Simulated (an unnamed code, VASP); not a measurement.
# Cross-check of NaFeSi2O6 (glassy NaFeSi2O6) between VASP and the unnamed code

Wanted: the spread between two codes on one cell, functional and k mesh. Of the first pair: The structure shown is the start of the unnamed-code relaxation below; VASP solves that cell, so the two are compared at the walk's first step.

Main program and level: unnamed code; plane waves, with VASP 6.6.1 beside it; PBE.

## Step 1: The structure

The cell holds 120 atoms: 12 Fe, 12 Na, 72 O and 24 Si. Cell: a = 11.856 Å, b = 11.856 Å, c = 11.856 Å, α = 90.0°, β = 90.0°, γ = 90.0°. As first built, before any earlier steps moved the atoms or strained the cell (in the runner's words): 120 atoms (12 Fe, 12 Na, 72 O, 24 Si) placed at random at 2.76 g/cm^3, melted at 4500 K for 20 ps at fixed volume with the Morse and Coulomb pair potential with partial charges (Pedone, Malavasi, Menziani, Cormack and Segre, J. Phys. Chem. B 110, 11780 (2006)). Quenched from 4500 K to 300 K at 10 K/ps and fixed volume, held 5 ps.

## Step 2: unnamed code: relaxation, PBE

The unnamed code runs on its default PAW (the set named soft_2) files.

The two programs are compared at the cell with which this relaxation starts, whose forces are those of its first step.

The input, input.yaml:

```yaml
crystal:
  lattice:
    - [11.8563, 0.0, 0.0]
    - [0.0, 11.8563, 0.0]
    - [0.0, 0.0, 11.8563]
  atoms:
    - { symbol: Fe, position: [0.02797, 0.99326, 0.50523], spin: 5.0 }
    - { symbol: Fe, position: [0.81888, 0.053, 0.62552], spin: 5.0 }
    - { symbol: Fe, position: [0.14316, 0.41682, 0.51054], spin: -5.0 }
    - { symbol: Fe, position: [0.39919, 0.71041, 0.78019], spin: 5.0 }
    - { symbol: Fe, position: [0.86641, 0.51702, 0.84086], spin: 5.0 }
    - { symbol: Fe, position: [0.42574, 0.67401, 0.48207], spin: -5.0 }
    - { symbol: Fe, position: [0.18569, 0.1785, 0.56034], spin: -5.0 }
    - { symbol: Fe, position: [0.05605, 0.26552, 0.23933], spin: -5.0 }
    - { symbol: Fe, position: [0.94401, 0.72585, 0.02462], spin: -5.0 }
    - { symbol: Fe, position: [0.98919, 0.52923, 0.23948], spin: 5.0 }
    - { symbol: Fe, position: [0.15689, 0.62831, 0.4152], spin: 5.0 }
    - { symbol: Fe, position: [0.19536, 0.65652, 0.11388], spin: -5.0 }
    - { symbol: Na, position: [0.66888, 0.73313, 0.90838] }
    - { symbol: Na, position: [0.18865, 0.54855, 0.83159] }
    - { symbol: Na, position: [0.06469, 0.33521, 0.77787] }
    - { symbol: Na, position: [0.80322, 0.24059, 0.92652] }
    - { symbol: Na, position: [0.21982, 0.97602, 0.30709] }
    - { symbol: Na, position: [0.76041, 0.33856, 0.26063] }
    - { symbol: Na, position: [0.34044, 0.35878, 0.05799] }
    - { symbol: Na, position: [0.6365, 0.70379, 0.34936] }
    - { symbol: Na, position: [0.87516, 0.02316, 0.11838] }
    - { symbol: Na, position: [0.55534, 0.48188, 0.79385] }
    - { symbol: Na, position: [0.77523, 0.04827, 0.3474] }
    - { symbol: Na, position: [0.59675, 0.1654, 0.08633] }
    - { symbol: O, position: [0.83222, 0.38322, 0.76556] }
    - { symbol: O, position: [0.20515, 0.09865, 0.03363] }
    - { symbol: O, position: [0.45514, 0.61453, 0.33341] }
    - { symbol: O, position: [0.63236, 0.58545, 0.0645] }
    - { symbol: O, position: [0.76578, 0.41606, 0.01233] }
    - { symbol: O, position: [0.93712, 0.28433, 0.34712] }
[... 84 atom lines left out ...]
    - { symbol: Si, position: [0.40171, 0.85743, 0.14249] }
    - { symbol: Si, position: [0.92891, 0.26191, 0.47638] }
    - { symbol: Si, position: [0.03084, 0.03405, 0.7821] }
    - { symbol: Si, position: [0.31542, 0.29404, 0.32827] }
    - { symbol: Si, position: [0.37795, 0.54268, 0.25524] }
    - { symbol: Si, position: [0.52782, 0.29452, 0.61053] }
magnetization:
  spin_polarized: true
kpoints:
  mp_grid: { grid: [1, 1, 1] }
hamiltonian:
  xc: pbe
scf:
  occupations: { method: fermi_dirac, width: 0.05 }
  lower_state_search: "off"
output:
  forces: true
relax:
  f_tol: 0.05
  max_steps: 150
  cell: {}
```

Run with:

```bash
> dft run input.yaml --threads 8 --pin off --max-ram 15872MiB --backend cpu --events-out ev --progress --plain --runs-dir out
```

Numbers of over 12 decimals in the logs are rounded to 6 here.

Log:

```text
Engine: dft, x86_64-unknown-linux-gnu
Pseudopotentials: kind: paw
Pseudopotential: Fe, paw, valence charge 16, recommended cutoff 420 eV (normal), Fe.paw
Pseudopotential: Na, paw, valence charge 9, recommended cutoff 420 eV (normal), Na.paw
Pseudopotential: O, paw, valence charge 6, recommended cutoff 420 eV (normal), O.paw
Pseudopotential: Si, paw, valence charge 4, recommended cutoff 420 eV (normal), Si.paw
Functional definition: PBE
  parameter kappa = 0.804
  parameter beta = 0.066725
  exchange = pbe_x(kappa = kappa, mu = beta*pi^2/3)
  correlation = pbe_c(beta = beta)
Crystal: 120 atoms, lattice volume = 1666.662 Å³
Basis set: ecut = 420 eV, 32531 PW (Γ), exchange–correlation on 160×160×160 points (8 copies of the dense FFT grid, shifted against one another)
Bands: 564, of which v1, the nominal top of the filled ones, is band 414 counted from 1 (413 counted from 0)
Symmetry: 1 space group operations
Space group: P1 (ITA 1), of the structure as read, at distance tolerance 1.2e-4 Å
Magnetic group: BNS 1.1 (UNI 1), of the structure as read, at distance tolerance 1.2e-4 Å
k-points: 1
Non-local potential: Fe, projectors of the file, l = 0: 3, l = 1: 2, l = 2: 3, l = 3: 1
Non-local potential: Na, projectors of the file, l = 0: 3, l = 1: 2, l = 2: 1
Non-local potential: O, projectors of the file, l = 0: 2, l = 1: 2, l = 2: 1
Non-local potential: Si, projectors of the file, l = 0: 2, l = 1: 2, l = 2: 2
PAW form: soft (Blöchl's): semilocal exchange-correlation on the pseudo side does not see the compensation charge
PAW one-centre angular grid: Fe, 590 points (default); XC on 64 Gauss nodes
PAW one-centre angular grid: Na, 110 points (default); XC on 64 Gauss nodes
PAW one-centre angular grid: O, 110 points (default); XC on 64 Gauss nodes
PAW one-centre angular grid: Si, 110 points (default); XC on 64 Gauss nodes
Initial density: superposition of atomic densities (chi_scale 0.1, normalization cell, long waves 47 % of neutral atoms (reshape's long-wave potential 1.47 eV rms, cloud 2.32 Å wide))
Starting moments: Σ|m| = 60 μB on 12 of 120 sites
Starting magnetic order: compensated ferrimagnet; no operation exchanges its spin sublattices
Initial wavefunctions: pseudopotential atomic-orbital guess
Functional: x = pbe(κ = 0.804, μ = 0.219515), c = pbe(β = 0.066725)
SCF iter   1: F=—  HF=-127915.995554 eV  |F-HF|=—  |Δ(HF+E_count)|=         —  Δρ=2.07e-1 (↑2.07e-1 ↓2.02e-1)  dr2=2.84e3  dr2_m=2.64e2  M=1.249 μB ∫|m|=17.218 μB  β_m=0.30  ethr=3.10e-3  ⟨swp⟩=6.0  Hψ=4524  notcnv=0  defer=124
preconditioner: auto → Kerker (q_TF=auto, 2.428 Å⁻¹)  [metal: Δε(μ)=0.043 eV  Ē_g=14.537 eV  σ=0.050 eV  W_gap=0.21  n_scr=388 (ndim 8)  ℏωp=22.9 eV  f_vac=0.106  D(μ)=73.80/eV (n_scr^D=618)]
spin=Collinear: Kerker preconditioning applied to the charge; magnetization (m = ρ↑ − ρ↓) channel mixes plain (no charge-response kernel on spin).
SCF iter   2: F=—  HF=-127881.506299 eV  |F-HF|=—  |Δ(HF+E_count)|=    3.45e1  Δρ=9.62e-2 (↑9.62e-2 ↓8.68e-2)  dr2=4.40e2  dr2_m=9.09e0  M=-1.413 μB ∫|m|=54.754 μB  β_m=0.30  ethr=3.10e-3  ⟨swp⟩=8.5  Hψ=3789  notcnv=0  defer=230
preconditioner: auto → Resta (q_TF=auto, 2.428 Å⁻¹)  ε∞=3.4  [insulator: Δε(μ)=0.117 eV  Ē_g=14.885 eV  σ=0.050 eV  W_gap=0.52  n_scr=388 (ndim 8)  ℏωp=22.9 eV  f_vac=0.104  D(μ)=12.44/eV (n_scr^D=32)  ε∞_Penn≈3.4]
spin=Collinear: Resta preconditioning applied to the charge; magnetization (m = ρ↑ − ρ↓) channel mixes plain (no charge-response kernel on spin).
SCF iter   3: F=—  HF=-127814.899854 eV  |F-HF|=—  |Δ(HF+E_count)|=    6.66e1  Δρ=8.35e-2 (↑5.89e-2 ↓8.35e-2)  dr2=3.67e2  dr2_m=1.78e1  M=-5.776 μB ∫|m|=49.249 μB  β_m=0.30  ethr=3.10e-3  ⟨swp⟩=4.0  Hψ=2345  notcnv=0  defer=241
SCF iter   4: F=—  HF=-127838.665285 eV  |F-HF|=—  |Δ(HF+E_count)|=    2.38e1  Δρ=9.50e-2 (↑9.50e-2 ↓7.15e-2)  dr2=5.64e2  dr2_m=1.85e1  M=-6.748 μB ∫|m|=45.053 μB  β_m=0.30  ethr=3.10e-3  ⟨swp⟩=4.5  Hψ=2222  notcnv=0  defer=261
SCF iter   5: F=—  HF=-127814.906294 eV  |F-HF|=—  |Δ(HF+E_count)|=    2.38e1  Δρ=1.15e-1 (↑1.15e-1 ↓8.20e-2)  dr2=7.64e2  dr2_m=3.48e1  M=-6.309 μB ∫|m|=35.412 μB  β_m=0.30  ethr=3.10e-3  ⟨swp⟩=4.0  Hψ=2191  notcnv=0  defer=258
SCF iter   6: F=—  HF=-127793.654471 eV  |F-HF|=—  |Δ(HF+E_count)|=    2.13e1  Δρ=5.78e-2 (↑3.92e-2 ↓5.78e-2)  dr2=1.95e2  dr2_m=7.70e0  M=-5.005 μB ∫|m|=46.850 μB  β_m=0.30  ethr=3.10e-3  ⟨swp⟩=4.0  Hψ=3117  notcnv=0  defer=259
SCF iter   7: F=—  HF=-127810.236166 eV  |F-HF|=—  |Δ(HF+E_count)|=    1.66e1  Δρ=9.97e-2 (↑9.97e-2 ↓7.24e-2)  dr2=6.30e2  dr2_m=1.79e1  M=-6.355 μB ∫|m|=40.779 μB  β_m=0.30  ethr=3.10e-3  ⟨swp⟩=3.5  Hψ=2228  notcnv=0  defer=240
SCF iter   8: F=—  HF=-127798.319955 eV  |F-HF|=—  |Δ(HF+E_count)|=    1.19e1  Δρ=5.76e-2 (↑4.96e-2 ↓5.76e-2)  dr2=2.60e2  dr2_m=5.32e0  M=-6.005 μB ∫|m|=46.046 μB  β_m=0.30  ethr=3.10e-3  ⟨swp⟩=3.0  Hψ=2455  notcnv=0  defer=245
[...]
- { symbol: Na, position: [0.185641, 0.527905, 0.809324] }
    - { symbol: Na, position: [0.039732, 0.289853, 0.759855] }
    - { symbol: Na, position: [0.821849, 0.277059, 0.947061] }
    - { symbol: Na, position: [0.206048, 1.034498, 0.273761] }
    - { symbol: Na, position: [0.729756, 0.345185, 0.264163] }
    - { symbol: Na, position: [0.359923, 0.337468, 0.046423] }
    - { symbol: Na, position: [0.663101, 0.691473, 0.296677] }
    - { symbol: Na, position: [0.914022, 0.024286, 0.165354] }
    - { symbol: Na, position: [0.585237, 0.501651, 0.737356] }
    - { symbol: Na, position: [0.730290, 0.033414, 0.431525] }
    - { symbol: Na, position: [0.616003, 0.131567, 0.107966] }
    - { symbol: O, position: [0.773876, 0.417309, 0.769238] }
    - { symbol: O, position: [0.224487, 0.087312, 0.055726] }
    - { symbol: O, position: [0.484429, 0.570773, 0.323846] }
    - { symbol: O, position: [0.636877, 0.614922, 0.090791] }
    - { symbol: O, position: [0.731160, 0.405276, 0.063035] }
    - { symbol: O, position: [0.923635, 0.290414, 0.342842] }
    - { symbol: O, position: [0.611190, 0.822829, 0.715152] }
    - { symbol: O, position: [0.896040, 0.920799, 0.549201] }
    - { symbol: O, position: [0.112915, 0.915810, 0.855478] }
    - { symbol: O, position: [0.982788, 0.551985, 0.725711] }
    - { symbol: O, position: [0.883276, 0.141324, 0.502984] }
    - { symbol: O, position: [0.946116, 0.835375, 0.162968] }
    - { symbol: O, position: [0.700080, 1.019963, 0.638456] }
    - { symbol: O, position: [0.017412, 0.403498, 0.140746] }
    - { symbol: O, position: [0.665173, 0.977322, 0.858478] }
    - { symbol: O, position: [1.015775, 0.951949, 0.336245] }
    - { symbol: O, position: [0.259626, 0.316298, 0.445116] }
    - { symbol: O, position: [0.070856, 0.733402, 0.345602] }
    - { symbol: O, position: [0.471574, 0.212303, 0.737110] }
    - { symbol: O, position: [0.437617, 0.162629, 0.049651] }
    - { symbol: O, position: [0.124952, 0.594938, 0.561599] }
    - { symbol: O, position: [0.977206, 0.417024, 0.909607] }
    - { symbol: O, position: [0.391061, 0.183202, 0.314841] }
    - { symbol: O, position: [0.059324, 0.127391, 0.891830] }
[...]
- { symbol: O, position: [0.890822, 0.995006, 0.830954] }
    - { symbol: O, position: [0.018764, 0.165656, 0.113966] }
    - { symbol: O, position: [0.171735, 0.507899, 0.0092383] }
    - { symbol: O, position: [0.491649, 0.660907, 0.912554] }
    - { symbol: O, position: [0.626957, 0.193269, 0.306954] }
    - { symbol: O, position: [0.722961, 0.774984, 0.533451] }
    - { symbol: O, position: [0.331657, 0.536118, 0.496052] }
    - { symbol: O, position: [0.507995, 0.191597, 0.506689] }
    - { symbol: Si, position: [0.789213, 0.974702, 0.929790] }
    - { symbol: Si, position: [0.755281, 0.531826, 0.085336] }
    - { symbol: Si, position: [0.344818, 0.470966, 0.620720] }
    - { symbol: Si, position: [0.023782, 0.648319, 0.638813] }
    - { symbol: Si, position: [0.780902, 0.320153, 0.673226] }
    - { symbol: Si, position: [0.662118, 0.715937, 0.642630] }
    - { symbol: Si, position: [0.119627, 0.780578, 0.846068] }
    - { symbol: Si, position: [0.616020, 0.958599, 0.725699] }
    - { symbol: Si, position: [0.518752, 0.151514, 0.371235] }
    - { symbol: Si, position: [0.852577, 0.802602, 0.504569] }
    - { symbol: Si, position: [0.075511, 0.414226, 0.010311] }
    - { symbol: Si, position: [0.290512, 0.842638, 0.545432] }
    - { symbol: Si, position: [0.355566, 0.071999, 0.001708] }
    - { symbol: Si, position: [0.448257, 0.907365, 0.374538] }
    - { symbol: Si, position: [0.977889, 0.828134, 0.300516] }
    - { symbol: Si, position: [0.115670, 0.166656, 0.016224] }
    - { symbol: Si, position: [0.502324, 0.640993, 0.051842] }
    - { symbol: Si, position: [0.393213, 0.102008, 0.738179] }
    - { symbol: Si, position: [0.364200, 0.844648, 0.125907] }
    - { symbol: Si, position: [0.924604, 0.267382, 0.483417] }
    - { symbol: Si, position: [0.028160, 0.018445, 0.813952] }
    - { symbol: Si, position: [0.302518, 0.290337, 0.315180] }
    - { symbol: Si, position: [0.382300, 0.528342, 0.239722] }
    - { symbol: Si, position: [0.519475, 0.267879, 0.620146] }
```

It took 21 min on 8 threads of Intel Xeon at 2.70GHz, shared host; peak memory 4.7 GiB.

## Step 3: VASP: single point, PBE, start cell, pair 1

The same cell, functional, mesh and smearing now go to VASP, with its own data sets.

Lines of VASP's logs that name or quote its potential files are left out.

The input, INCAR:

```
SYSTEM = NaFeSi2O6
PREC = Accurate
ENCUT = 520
EDIFF = 1E-06
NELM = 200
ISMEAR = -1
SIGMA = 0.05
LREAL = Auto
ALGO = Normal
GGA = PE
NBANDS = 448
ISPIN = 2
MAGMOM = 3.43 3.71 -3.47 3.56 3.66 -3.67 -3.32 -3.52 -3.59 3.18 3.56 -3.52 -0 -0 0 0 -0 -0 -0 0 -0 0 -0 0 0.15 -0 -0.14 0.01 0 -0.13 0.01 0.1 0 0.16 0.14 -0.13 0.14 -0.05 -0 0.1 -0.17 0.21 -0 -0 0.01 0.05 -0.01 -0 0 0.15 -0.12 0.18 -0.17 -0 0.01 -0 0 -0.18 -0.01 0 0.02 -0 -0.13 -0 0.12 -0.09 0.03 -0.12 0.12 -0 -0 -0.05 -0.01 0 0.01 -0.15 0.13 0.19 0.01 -0.16 0 -0 0.01 -0.16 -0.01 0.15 -0.11 0.09 0.04 -0.14 -0.1 0.09 -0 0 -0.06 0 -0 0 0 0 0.01 0 0 0 -0 0 -0 0.01 -0 -0 0 -0 0 -0.01 -0 -0 0 -0.01 -0 0
LASPH = .TRUE.
LMAXMIX = 4
LORBIT = 11
LWAVE = .FALSE.
LCHARG = .FALSE.
ISIF = 2
GGA_COMPAT = .FALSE.
NCORE = 4
```

The input, POSCAR:

```
NaFeSi2O6
1.0
   11.8563000000      0.0000000000      0.0000000000
    0.0000000000     11.8563000000      0.0000000000
    0.0000000000      0.0000000000     11.8563000000
Fe Na O Si
12 12 72 24
Direct
    0.0279682532      0.9932609667      0.5052335046
    0.8188811012      0.0530013579      0.6255239830
    0.1431559593      0.4168163761      0.5105387009
    0.3991886170      0.7104071253      0.7801928089
    0.8664085760      0.5170162698      0.8408609769
    0.4257399020      0.6740129720      0.4820728220
    0.1856903081      0.1785042551      0.5603434461
    0.0560461527      0.2655212840      0.2393326755
    0.9440128877      0.7258503918      0.0246198224
    0.9891871832      0.5292291862      0.2394760591
    0.1568870558      0.6283073134      0.4151969839
    0.1953560554      0.6565201623      0.1138803843
    0.6688764623      0.7331292224      0.9083778244
    0.1886507595      0.5485522465      0.8315916433
    0.0646913455      0.3352141899      0.7778733669
    0.8032185420      0.2405893913      0.9265200779
    0.2198240598      0.9760211870      0.3070941187
    0.7604058602      0.3385626207      0.2606293700
    0.3404434773      0.3587797205      0.0579860496
    0.6364970522      0.7037861728      0.3493585689
    0.8751634152      0.0231606825      0.1183758846
    0.5553418857      0.4818788324      0.7938479964
    0.7752334202      0.0482696963      0.3474018033
    0.5967460338      0.1653972993      0.0863338478
    0.8322242183      0.3832224218      0.7655592385
    0.2051483178      0.0986479762      0.0336276916
    0.4551419920      0.6145340452      0.3334092423
    0.6323557940      0.5854524599      0.0644973558
    0.7657785312      0.4160572860      0.0123309970
    0.9371220364      0.2843298500      0.3471234702
[... 84 atom lines left out ...]
    0.4017104830      0.8574260098      0.1424896469
    0.9289069946      0.2619113889      0.4763796463
    0.0308359269      0.0340494083      0.7820989685
    0.3154188069      0.2940377689      0.3282727326
    0.3779509628      0.5426819497      0.2552398303
    0.5278206523      0.2945185260      0.6105277363
```

The input, KPOINTS:

```
Automatic mesh
0
Gamma
1 1 1
0 0 0
```

PAW data sets: Fe, Na_pv, O and Si (PBE family, release 64).

Run with:

```bash
> mpirun -np 16 vasp_gam
```

Log:

```text
[banner, memory and clock lines left out]
running   16 mpi-ranks, on    1 nodes
[...]
LDA part: xc-table for (Slater+PW92), standard interpolation
 POSCAR, INCAR and KPOINTS ok, starting setup
[...]
entering main loop
       N       E                     dE             d eps       ncg     rms          rms(c)
DAV:   1     0.110097499451E+05    0.11010E+05   -0.36014E+05  1808   0.178E+03
DAV:   2     0.137205927759E+04   -0.96377E+04   -0.88321E+04  1872   0.507E+02
DAV:   3    -0.781161008527E+03   -0.21532E+04   -0.19879E+04  1896   0.251E+02
DAV:   4    -0.103404898737E+04   -0.25289E+03   -0.24850E+03  2360   0.889E+01
[...]
DAV:  48    -0.854171875335E+03    0.45112E-05   -0.12027E-06  1328   0.134E-02    0.237E-02
DAV:  49    -0.854171873394E+03    0.19415E-05   -0.76652E-06  2144   0.141E-02    0.161E-02
DAV:  50    -0.854171872651E+03    0.74242E-06   -0.30689E-06  1656   0.738E-03
   1 F= -.85417187E+03 E0= -.85416199E+03  d E =-.197636E-01  mag=    -0.0130
```

OUTCAR, selected parts (step 3):

```text
  Total       28.9431533     48.3440876     58.2927784      1.1804129      4.8123450     -0.6278675
  in kB       27.8233160     46.4736103     56.0373771      1.1347416      4.6261509     -0.6035747
  external PRESSURE =      43.4447678 kB  Pullay stress =       0.0000000 kB

 POSITION                                       TOTAL-FORCE (eV/Angst)
 -----------------------------------------------------------------------------------
      0.33160     11.77640      5.99020         1.166173     -0.393472     -1.206011
      9.70890      0.62840      7.41640        -0.973224     -1.738529     -0.455631
[...]
16        0.041   5.978   0.000   6.019
   17        0.028   5.967   0.000   5.995
   18        0.044   5.979   0.000   6.024
   19        0.047   5.983   0.000   6.030
   20        0.036   5.974   0.000   6.010
   21        0.046   5.978   0.000   6.024
   22        0.042   5.978   0.000   6.020
   23        0.036   5.969   0.000   6.005
   24        0.043   5.973   0.000   6.016
   25        1.556   3.609   0.000   5.166
   26        1.542   3.630   0.000   5.172
[...]
--------------------------------------------------
tot        132.615 362.219  70.397 565.232

 magnetization (x)
# of ion       s       p       d       tot
------------------------------------------
    1        0.015   0.017   3.827   3.859
    2        0.025   0.036   3.867   3.928
    3       -0.013  -0.027  -3.800  -3.840
    4        0.016   0.041   3.915   3.972
    5        0.018   0.042   3.925   3.985
    6       -0.017  -0.025  -3.938  -3.979
    7       -0.027  -0.038  -3.726  -3.791
    8       -0.020  -0.058  -3.815  -3.893
    9       -0.015  -0.035  -3.881  -3.932
   10        0.016   0.032   3.653   3.702
   11        0.019   0.036   3.810   3.865
   12       -0.027  -0.043  -3.786  -3.857
   13       -0.000  -0.000   0.000  -0.000
[...]
--------------------------------------------------
tot          0.025  -0.037   0.051   0.039

[... 3 further parts left out ...]
[key lines of the parts left out:]
E-fermi :   2.1232
```

The magnetic state follows from one typed start and may not be the lowest.

## Step 4: Side by side

Known differences besides the potentials themselves: VASP starts from the moments at which the unnamed code ended; the data sets hold 828 valence electrons in the unnamed code (on its default PAW (the set named soft_2) files) and 708 in VASP; the cutoff is 420 eV in the unnamed code and 520 eV in VASP (PREC = Accurate, projectors in real space). Total energies have different zeros and are not compared.

Forces on 10 of the 120 atoms, those with the largest forces and the largest differences (eV/Å; atoms numbered as in POSCAR):

| atom | unnamed code x, y, z | VASP x, y, z |
| --- | --- | --- |
| O29 | -0.598, -2.881, -1.184 | -0.604, -2.991, -1.223 |
| O36 | -1.487, 0.029, -4.493 | -1.502, 0.038, -4.558 |
| O37 | 1.244, 0.327, -0.975 | 1.293, 0.372, -1.059 |
| O59 | -0.525, 3.532, 2.694 | -0.558, 3.600, 2.745 |
| O75 | -1.356, -1.018, -4.980 | -1.346, -1.022, -5.044 |
| O90 | -3.466, -1.073, 3.400 | -3.517, -1.091, 3.429 |
| Si102 | 2.703, 3.014, 1.236 | 2.706, 3.089, 1.223 |
| Si104 | -0.339, 0.131, -1.079 | -0.415, 0.052, -1.010 |
| Si106 | 0.791, 0.668, 4.135 | 0.784, 0.663, 4.173 |
| Si112 | 4.505, -0.388, -2.148 | 4.503, -0.393, -2.173 |

The forces differ by 31 meV/Å r.m.s., which is 2.4 % of the r.m.s. force of 1.285 eV/Å (both taken over all components). Moments aren't recorded for both runs of this pair, so they may hold unlike magnetic states.

## Step 5: unnamed code: relaxation, PBE

This run makes the geometry at which the two programs are then compared. The cell compared in this pair holds 1649.34 Å³, against 1666.66 Å³ for the pair before.

The structure compared here is the end of the unnamed-code relaxation.

This is the run of step 2 again, met here at its other cell.

(Part 1 of 2 ends here.)

[Lines on the potential files, build, host, timing and source positions are cut from VASP's logs without a mark.]

[Logs are printed without paths, hosts, clocks, repeated set-up lines and the standing remarks that a program may print on its own settings, such as how far it seeks lower states.]

[Hosts, paths, dates, database ids (printed as entryN), source tags and the programs' standing remarks are cut or masked in the printed files.]

[VASP runs that did not converge can be left out without a line of their own.]
